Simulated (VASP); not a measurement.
# TaTc (Pm-3m) in VASP: single point with BLYP+D3(BJ)

Aim: the single point of TaTc with BLYP+D3(BJ).

All numbers are computed with VASP 6.6.1; they aren't measurements. Logs are shortened: lines on timing, memory, paths and dates and some standing lists are left out, and cuts for length are marked.

**1. The cell of the first run**

The structure is cubic, space group Pm-3m (No. 221). Conventional cell: a = 3.154 Å, b = 3.154 Å, c = 3.154 Å, α = 90.00°, β = 90.00°, γ = 90.00°. Within 3.6 Å of Ta (site symmetry m-3m) lie 8 Tc at 2.73 Å and 6 Ta at 3.15 Å. Tc (site symmetry m-3m) has 8 Ta at 2.73 Å and 6 Tc at 3.15 Å within 3.6 Å.

**2. Single point, BLYP+D3(BJ)**

INCAR

```
SYSTEM = TaTc
PREC = Accurate
ENCUT = 560
EDIFF = 1E-6
ISMEAR = -1
SIGMA = 0.1
LREAL = .FALSE.
LASPH = .TRUE.
NELM = 120
ALGO = Normal
ISIF = 2
LWAVE = .FALSE.
LCHARG = .FALSE.
GGA = B5
ALDAX = 1.0
AGGAX = 1.0
AGGAC = 1.0
ALDAC = 0.0
IVDW = 12
VDW_S6 = 1.0
VDW_S8 = 2.6996
VDW_A1 = 0.4298
VDW_A2 = 4.2359
NBANDS = 21
GGA_COMPAT = .FALSE.
```

KPOINTS

```
regular mesh
0
G
  10 10 10
  0 0 0
```

POSCAR

```
TaTc
1.0
    3.1541583957      0.0000000000      0.0000000000
    0.0000000000      3.1541583957      0.0000000000
    0.0000000000      0.0000000000      3.1541583957
Ta Tc
1 1
Direct
    0.0000000000      0.0000000000      0.0000000000
    0.5000000000      0.5000000000      0.5000000000
```

Potentials or basis: VASP PAW PBE potentials, release 64 (Ta_sv_GW, Tc_sv).

Started as:

```sh
$ cat potpaw_PBE.64/Ta_sv_GW/POTCAR potpaw_PBE.64/Tc_sv/POTCAR > POTCAR
$ mpirun -np 1 vasp_std > vasp.out
```

OUTCAR:

```text
SYSTEM = TaTc
   PREC = Accurate
   ENCUT = 560
   EDIFF = 1E-6
   ISMEAR = -1
   LREAL = .FALSE.
   LASPH = .TRUE.
   NELM = 120
   ISIF = 2
   GGA = B5
   IVDW = 12
 IVDW          = 12

 ion  position               nearest neighbor table
   1  0.000  0.000  0.000-   2 2.73   2 2.73   2 2.73   2 2.73   2 2.73   2 2.73   2 2.73   2 2.73

   2  0.500  0.500  0.500-   1 2.73   1 2.73   1 2.73   1 2.73   1 2.73   1 2.73   1 2.73   1 2.73

  LATTYP: Found a simple cubic cell.
 ALAT       =     3.1541583957

  Lattice vectors:

 A1 = (   3.1541583957,   0.0000000000,   0.0000000000)
 A2 = (   0.0000000000,   3.1541583957,   0.0000000000)
 A3 = (   0.0000000000,   0.0000000000,   3.1541583957)

Analysis of symmetry for initial positions (statically):
=====================================================================
 Subroutine PRICEL returns:
 Original cell was already a primitive cell.

 Routine SETGRP: Setting up the symmetry group for a
 simple cubic supercell.

 Subroutine GETGRP returns: Found 48 space group operations
 (whereof 48 operations were pure point group operations)
 out of a pool of 48 trial point group operations.

The static configuration has the point symmetry O_h .

Analysis of symmetry for dynamics (positions and initial velocities):
=====================================================================
 Subroutine PRICEL returns:
 Original cell was already a primitive cell.

 Routine SETGRP: Setting up the symmetry group for a
 simple cubic supercell.

 Subroutine GETGRP returns: Found 48 space group operations
 (whereof 48 operations were pure point group operations)
 out of a pool of 48 trial point group operations.

The dynamic configuration has the point symmetry O_h .

 Subroutine INISYM returns: Found 48 space group operations
 (whereof 48 operations are pure point group operations),
 and found     1 'primitive' translations

----------------------------------------------------------------------------------------

                                     Primitive cell

  volume of cell :      31.3798

  direct lattice vectors                    reciprocal lattice vectors
     3.154158396  0.000000000  0.000000000     0.317041782  0.000000000  0.000000000
     0.000000000  3.154158396  0.000000000     0.000000000  0.317041782  0.000000000
     0.000000000  0.000000000  3.154158396     0.000000000  0.000000000  0.317041782

  length of vectors
     3.154158396  3.154158396  3.154158396     0.317041782  0.317041782  0.317041782

[... 77 lines left out ...]
   LASPH  =      T    aspherical Exc in radial PAW
   ENCUT  =  560.0 eV  41.16 Ry    6.42 a.u.   6.09  6.09  6.09*2*pi/ulx,y,z
   NELM   =    120;   NELMIN=  2; NELMDL= -5     # of ELM steps
   EDIFF  = 0.1E-05   stopping-criterion for ELM
   LREAL  =      F    real-space projection
   EDIFFG = 0.1E-04   stopping-criterion for IOM
   NSW    =      0    number of steps for IOM
   IBRION =     -1    ionic relax: 0-MD 1-quasi-New 2-CG
   NFREE  =      0    steps in history (QN), initial steepest desc. (CG)
   ISIF   =      2    stress and relaxation
   ISYM   =      2    0-nonsym 1-usesym 2-fastsym
   POTIM  = 0.5000    time-step for ionic-motion
   TEBEG  =    0.0;   TEEND  =   0.0 temperature during run
   PSTRESS=    0.0 pullay stress
   NELECT =      28.0000    total number of electrons
   NUPDOWN=      -1.0000    fix difference up-down
   EMIN   =  10.00;   EMAX   =-10.00  energy-range for DOS
   EFERMI =   0.00;   METHOD = LEGACY
   ISMEAR =    -1;   SIGMA  =   0.10  broadening in eV -4-tet -1-fermi 0-gaus
   EFERMI_NEDOS =   21; number of points for ismear=-14 and -15
   IALGO  =     38    algorithm
   IMIX   =      4    mixing-type and parameters
     AMIX     =   0.40;   BMIX     =  1.00
     AMIX_MAG =   1.60;   BMIX_MAG =  1.00
  volume/ion in A,a.u.               =      15.69       105.88
  Fermi-wavevector in a.u.,A,eV,Ry     =   1.576077  2.978353 33.797113  2.484018
  Thomas-Fermi vector in A             =   2.676964
   LORBIT       =      0    0 simple, 1 ext, 2 COOP (PROOUT), +10 PAW based schemes
   GGA     = B5    functional components
   LHFCALC =     F    Hartree Fock is set to
   AEXX    =    0.0000 exact exchange contribution
   IVDW    =    12    specifies the selected vdW correction
   LEPSILON=     F    determine dielectric tensor
   LRPA    =     F    only Hartree local field effects (RPA)
 non-spin polarized calculation
  energy-cutoff  :      560.00
  volume of cell :       31.38
 maximum number of plane-waves:       968
   NGX = 13   NGY = 13   NGZ = 13

 number of electron      28.0000002 magnetization

 Free energy of the ion-electron system (eV)
  ---------------------------------------------------
  ext. energy  EPLUGINS =         0.00000000
  ---------------------------------------------------
  free energy    TOTEN  =       -22.59449590 eV

  energy without entropy =      -22.57694355  energy(sigma->0) =      -22.58571972

 E-fermi :  14.0544     XC(G=0): -12.9719

 val. band max:       13.9617198889   @ k =   0.5000   0.0000   0.0000
 cond. band min:      14.0639896957   @ k =   0.5000   0.4000   0.0000
 fundamental gap:      0.1022698068
 Fermi energy:        14.0543515305

 k-point     1 :       0.0000    0.0000    0.0000
  band No.  band energies     occupation
      1     -53.8111      2.00000
      2     -52.4443      2.00000
      3     -24.6643      2.00000
      4     -24.6643      2.00000
      5     -24.6643      2.00000
      6     -20.3026      2.00000
[... 565 lines left out ...]
     20      20.8610      0.00000
     21      26.8035      0.00000

 [... further k-points ...]

------------------------ aborting loop because EDIFF is reached ----------------------------------------

 Edisp (eV)   -3.21493

 E8    (eV) :    -2.5021

  FORCE on cell =-STRESS in cart. coord.  units (eV):
  Direction    XX          YY          ZZ          XY          YZ          ZX
  --------------------------------------------------------------------------------------
  -------------------------------------------------------------------------------------
  Total       0.01082     0.01082     0.01082     0.00000     0.00000    -0.00000
  in kB       0.55263     0.55263     0.55263     0.00000     0.00000    -0.00000
  external pressure =        0.55 kB  Pullay stress =        0.00 kB

 VOLUME and BASIS-vectors are now :
 -----------------------------------------------------------------------------
  energy-cutoff  :      560.00
  volume of cell :       31.38
      direct lattice vectors                 reciprocal lattice vectors
     3.154158396  0.000000000  0.000000000     0.317041782  0.000000000  0.000000000
     0.000000000  3.154158396  0.000000000     0.000000000  0.317041782  0.000000000
     0.000000000  0.000000000  3.154158396     0.000000000  0.000000000  0.317041782

 POSITION                                       TOTAL-FORCE (eV/Angst)
 -----------------------------------------------------------------------------------
      0.00000      0.00000      0.00000         0.000000      0.000000      0.000000
      1.57708      1.57708      1.57708         0.000000      0.000000      0.000000
 -----------------------------------------------------------------------------------
    total drift:                                0.000000      0.000000     -0.000000

  FREE ENERGIE OF THE ION-ELECTRON SYSTEM (eV)
  ---------------------------------------------------
  free  energy   TOTEN  =       -25.8094286728 eV

  energy  without entropy=      -25.7918763278  energy(sigma->0) =      -25.80065250
```

OSZICAR:

```text
N       E                     dE             d eps       ncg     rms          rms(c)
DAV:   1     0.231751707287E+03    0.23175E+03   -0.18528E+04  2360   0.149E+03
DAV:   2    -0.101066561195E+02   -0.24186E+03   -0.23286E+03  2889   0.402E+02
DAV:   3    -0.240224558343E+02   -0.13916E+02   -0.13681E+02  4005   0.789E+01
DAV:   4    -0.242490639129E+02   -0.22661E+00   -0.22625E+00  2903   0.827E+00
DAV:   5    -0.242514038931E+02   -0.23400E-02   -0.23398E-02  3105   0.764E-01    0.153E+02
DAV:   6    -0.230284173769E+02    0.12230E+01   -0.49707E+00  2497   0.103E+01    0.116E+02
DAV:   7    -0.266880813863E+02   -0.36597E+01   -0.26569E+01  2490   0.251E+01    0.383E+01
DAV:   8    -0.229071849372E+02    0.37809E+01   -0.30033E+01  2405   0.236E+01    0.844E+00
DAV:   9    -0.225917519625E+02    0.31543E+00   -0.15057E+00  2603   0.616E+00    0.123E+01
DAV:  10    -0.225944886407E+02   -0.27367E-02   -0.29099E-02  3195   0.104E+00    0.778E+00
DAV:  11    -0.226053675280E+02   -0.10879E-01   -0.22362E-02  3044   0.948E-01    0.119E+01
DAV:  12    -0.225957843007E+02    0.95832E-02   -0.18792E-02  2452   0.748E-01    0.505E+00
DAV:  13    -0.225945300677E+02    0.12542E-02   -0.39995E-03  3183   0.438E-01    0.110E+00
DAV:  14    -0.225945119347E+02    0.18133E-04   -0.48483E-05  2876   0.501E-02    0.634E-01
DAV:  15    -0.225944992514E+02    0.12683E-04   -0.32759E-05  3263   0.459E-02    0.575E-01
DAV:  16    -0.225944963619E+02    0.28895E-05   -0.69013E-06  2721   0.220E-02    0.203E-01
DAV:  17    -0.225944958951E+02    0.46683E-06   -0.97837E-07  1441   0.763E-03
   1 F= -.25809429E+02 E0= -.25800653E+02  d E =-.175523E-01
```

stdout:

```text
POSCAR found type information on POSCAR TaTc
 POSCAR found :  2 types and       2 ions
 scaLAPACK will be used
 -----------------------------------------------------------------------------
|                                                                             |
|                                                                             |
|     You enforced a specific xc type in the INCAR file but a different       |
|     I HOPE YOU KNOW WHAT YOU ARE DOING!                                     |
|                                                                             |
 -----------------------------------------------------------------------------

 LDA part: xc-table for (Slater(with rela. corr.)+VWN5), standard interpolation
 POSCAR, INCAR and KPOINTS ok, starting setup
 FFT: planning ... GRIDC
 FFT: planning ... GRID_SOFT
 FFT: planning ... GRID
 WAVECAR not read
 entering main loop
```

It took 22 s on 1 thread of Intel Xeon 6975P-C (Granite Rapids), shared host; peak memory 0.18 GiB.

Results:

```
Free energy                : -25.8094 eV
Pressure                   : 0.1 GPa
Band gap on the k mesh     : zero (bands 14 and 15 overlap by 2.01 eV)
Dispersion energy per atom : -1.607 eV
```

Levels at points of the mesh, in eV from the Fermi level:
```tsv
k point	band 10	band 11	band 12	band 13	band 14	band 15	band 16	band 17	band 18	band 19
(0.00, 0.00, 0.00)	-5.43	-5.43	-1.44	-1.44	-1.44	2.00	2.00	4.96	4.96	4.96
(0.50, 0.00, 0.00)	-3.86	-3.04	-2.03	-1.28	-1.28	-0.09	0.43	0.43	2.39	2.64
(0.50, 0.50, 0.00)	-5.38	-3.42	-3.42	1.19	1.37	1.58	1.58	2.48	4.53	5.53
(0.50, 0.50, 0.50)	-2.88	-2.88	-2.32	-2.32	-2.32	1.29	1.29	4.72	4.72	8.25
```

Caveat: the dispersion term is far too large for a dense solid, which distorts pressure and volume; the PAW data sets were made with another functional, which shifts forces and pressure a little; spin-orbit coupling is left out, which moves the levels of the heavy elements.

The gap in the log of VASP goes by the Fermi energy; the results here count the filled bands.